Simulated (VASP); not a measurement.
# SiC (Moissanite 3C): electronic free energy of the static lattice less the lowest against volume, fitted and tested on a withheld row

System: SiC (Moissanite 3C), 1 Si and 1 C in the cell, space group F-43m. From the study “A VASP study of SiC (Moissanite 3C) (r2SCAN): structure first, properties next”.

Method: r2SCAN; plane waves and PAW (Si, C) (VASP 6.6.1). Settings shared by all rows: PAW datasets (Si, C), PAW release PBE 64, 9×9×9 k-mesh, ENCUT 520 eV, ISMEAR 0, SIGMA 0.05 eV. The other levels ran on the cell relaxed with r2SCAN, and without spin-orbit coupling unless named. Semilocal functionals usually underestimate gaps. No search among competing phases was made, and a listed structure need not be the one stable at ambient conditions. All values are for a static lattice at zero temperature.

Each row is one run; the cell is scaled evenly and the fractional positions agree within 0.0002.

Results; the value marked ? is withheld:

| volume (Å³/atom) | electronic free energy of the static lattice less the lowest (meV/atom) |
| --- | --- |
| 9.7061 | 29.34 |
| 9.9126 | 12.66 |
| 10.119 | 3.10 |
| 10.326 | 0.00 |
| 10.532 | 2.76 |
| 10.739 | 10.83 |
| 10.945 | ? |

Q: What electronic free energy of the static lattice less the lowest should the row at volume = 10.945 Å³/atom hold? Fit a suitable law to the other rows.

**Law.** Energy against volume follows the Birch–Murnaghan form, which is a polynomial in the Eulerian strain: third order, a cubic in t = (V/10.326)^(−2/3) − 1. In symbols, E = c0 + c1 t + c2 t² + c3 t³, with electronic free energy of the static lattice less the lowest in meV/atom.

**Fit.** Least squares on 6 rows gives c0 = 0.0036482, c1 = 4.8352, c2 = 16432.8 and c3 = -574.503.

| volume (Å³/atom) | t | computed | fit | computed − fit |
| --- | --- | --- | --- | --- |
| 9.7061 | 0.042137 | 29.34 | 29.342 | -0.002 |
| 9.9126 | 0.027613 | 12.66 | 12.655 | 0.005 |
| 10.119 | 0.013592 | 3.10 | 3.104 | -0.004 |
| 10.326 | 0 | 0.00 | 0.004 | -0.004 |
| 10.532 | -0.013083 | 2.76 | 2.754 | 0.006 |
| 10.739 | -0.025806 | 10.83 | 10.832 | -0.002 |

The slope vanishes at t = -1.47e-4, so the minimum lies at V = 10.326 × (1 + t)^(−3/2) = 10.33 Å³/atom. There B = V d²E/dV² = (4/9)(1 + t)² (d²E/dt²) / V = 227 GPa.

**Prediction.** At volume = 10.945 Å³/atom, t = -0.038068, so the law predicts 23.666 meV/atom. The computed value is 23.72 meV/atom, 0.054 above the prediction. The row lies beyond the fitted rows, so this is an extrapolation. The miss is 14 times the rms residual of the fit, 0.004.

Measured cost of the runs behind these results (VASP, SCF, r2SCAN, SiC, 2 atoms, k-mesh 9×9×9, cutoff 520 eV): 3 runs, 5 to 5.4 s each, on 2 MPI ranks of Intel Xeon 6975P-C (Granite Rapids), shared host.

[Hosts, paths, dates, database ids (printed as entryN), source tags and the programs' standing remarks are cut or masked in the printed files.]

[A measured line is paired with the nearest computed mode of its activity, which favours agreement.]

[In band tables of VASP the shares of atoms and orbitals are scaled to a sum of 1 inside the atoms' spheres.]
